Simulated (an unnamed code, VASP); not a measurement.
## Two plane-wave programs on MnBr2

INCAR

```
SYSTEM = MnBr2
PREC = Accurate ; ENCUT = 550
EDIFF = 1E-6 ; ISMEAR = 0
SIGMA = 0.02 ; LREAL = .False.
LASPH = .True. ; NELM = 150
ALGO = Normal ; ISIF = 2
LWAVE = .False. ; LCHARG = .True.
ISPIN = 2 ; MAGMOM = 0 0 4
LORBIT = 11 ; LMAXMIX = 4
GGA = PS ; LELF = .True.
LVHAR = .True.
```

The input KPOINTS:

```
Automatic mesh
0
Gamma
  8 8 5
  0 0 0
```

Contents of POSCAR:

```
MnBr2
1.0
    3.8200000000      0.0000000000      0.0000000000
   -1.9100000000      3.3082170425      0.0000000000
    0.0000000000      0.0000000000      6.1900000000
Br Mn
2 1
Direct
    0.6666666667      0.3333333333      0.7500000000
    0.3333333333      0.6666666667      0.2500000000
    0.0000000000      0.0000000000      0.0000000000
```

Contents of input.yaml:

```yaml
crystal:
  lattice:
    - [3.82, 0.0, 0.0]
    - [-1.91, 3.3082170425, 0.0]
    - [0.0, 0.0, 6.19]
  atoms:
    - { symbol: Br, position: [0.6666666667, 0.3333333333, 0.75] }
    - { symbol: Br, position: [0.3333333333, 0.6666666667, 0.25] }
    - { symbol: Mn, position: [0.0, 0.0, 0.0], spin: 4.0 }
hamiltonian:
  xc: pbesol
  pseudopotentials: { kind: paw }
magnetization:
  spin_polarized: true
kpoints:
  mp_grid: { grid: [8, 8, 5] }
scf:
  occupations: { method: gaussian, width: 0.02 }
output:
  forces: true
  stress: true
  eigenvalues: true
```

Alike in both runs: task single point; functional PBEsol; k mesh 8 × 8 × 5; occupations gaussian, width 0.02 eV; collinear spin, ferromagnetic start.

```csv
,VASP,unnamed code
version,VASP 6.6.1,unnamed code
potentials or method,"VASP PAW PBE potentials, release 64 (Br_GW, Mn_GW)",unnamed-code PAW
plane-wave cutoff (eV),550,420
valence electrons in the cell,21,29
```

The unnamed code gave:

```
gap on the k mesh at the Fermi level (eV)                     : 1.36
least direct gap on the mesh (eV)                             : 1.43
pressure (GPa)                                                : -1.4
largest component of the traceless stress (GPa)               : 0.12
rms of the force components (eV/Å)                            : 0.188
net moment per atom (μB)                                      : 1.67
size of the moment on the site where the two differ most (μB) : 4.42
```

Which values does VASP return?

gap on the k mesh at the Fermi level (eV): 1.35; least direct gap on the mesh (eV): 1.42; pressure (GPa): -1.5; largest component of the traceless stress (GPa): 0.10; rms of the force components (eV/Å): 0.195; net moment per atom (μB): 1.67; size of the moment on the site where the two differ most (μB): 4.45.

Site moments also hang on the region over which each program counts them. Atom by atom the forces differ by 0.006 eV/Å (rms over components). The two sets of potentials don't hold the same shells in valence.

Caveats: the cell's inner coordinates are idealised or old, which leaves forces on the atoms; this functional lacks dispersion, which binds the layers, so the pressure and a relaxed spacing across them are unreliable; the PAW data sets were made with another functional, which shifts forces and pressure a little (VASP); an odd mesh through Γ misses points on the zone boundary, where band edges often lie (VASP); odd divisions of the mesh miss points on the zone boundary, where band edges often lie, so the gap on the mesh can be too wide (unnamed code); the PAW data sets come from PBE, with cores solved anew for the run's functional, which leaves a small shift of forces and pressure (unnamed code). As with any semilocal functional, this PBEsol gap is likely too small.

Run times:

- unnamed code: 6 s of wall time on 2 threads of an Arm Neoverse V1, started by `dft run input.yaml --threads 2 --pin off --max-ram 5632MiB --backend cpu --events-out ev --progress --plain --runs-dir out`.

Each time is that of a single run on a host shared with other jobs, which can slow it. A time includes anything else that the run computed. The unnamed code was a development build.
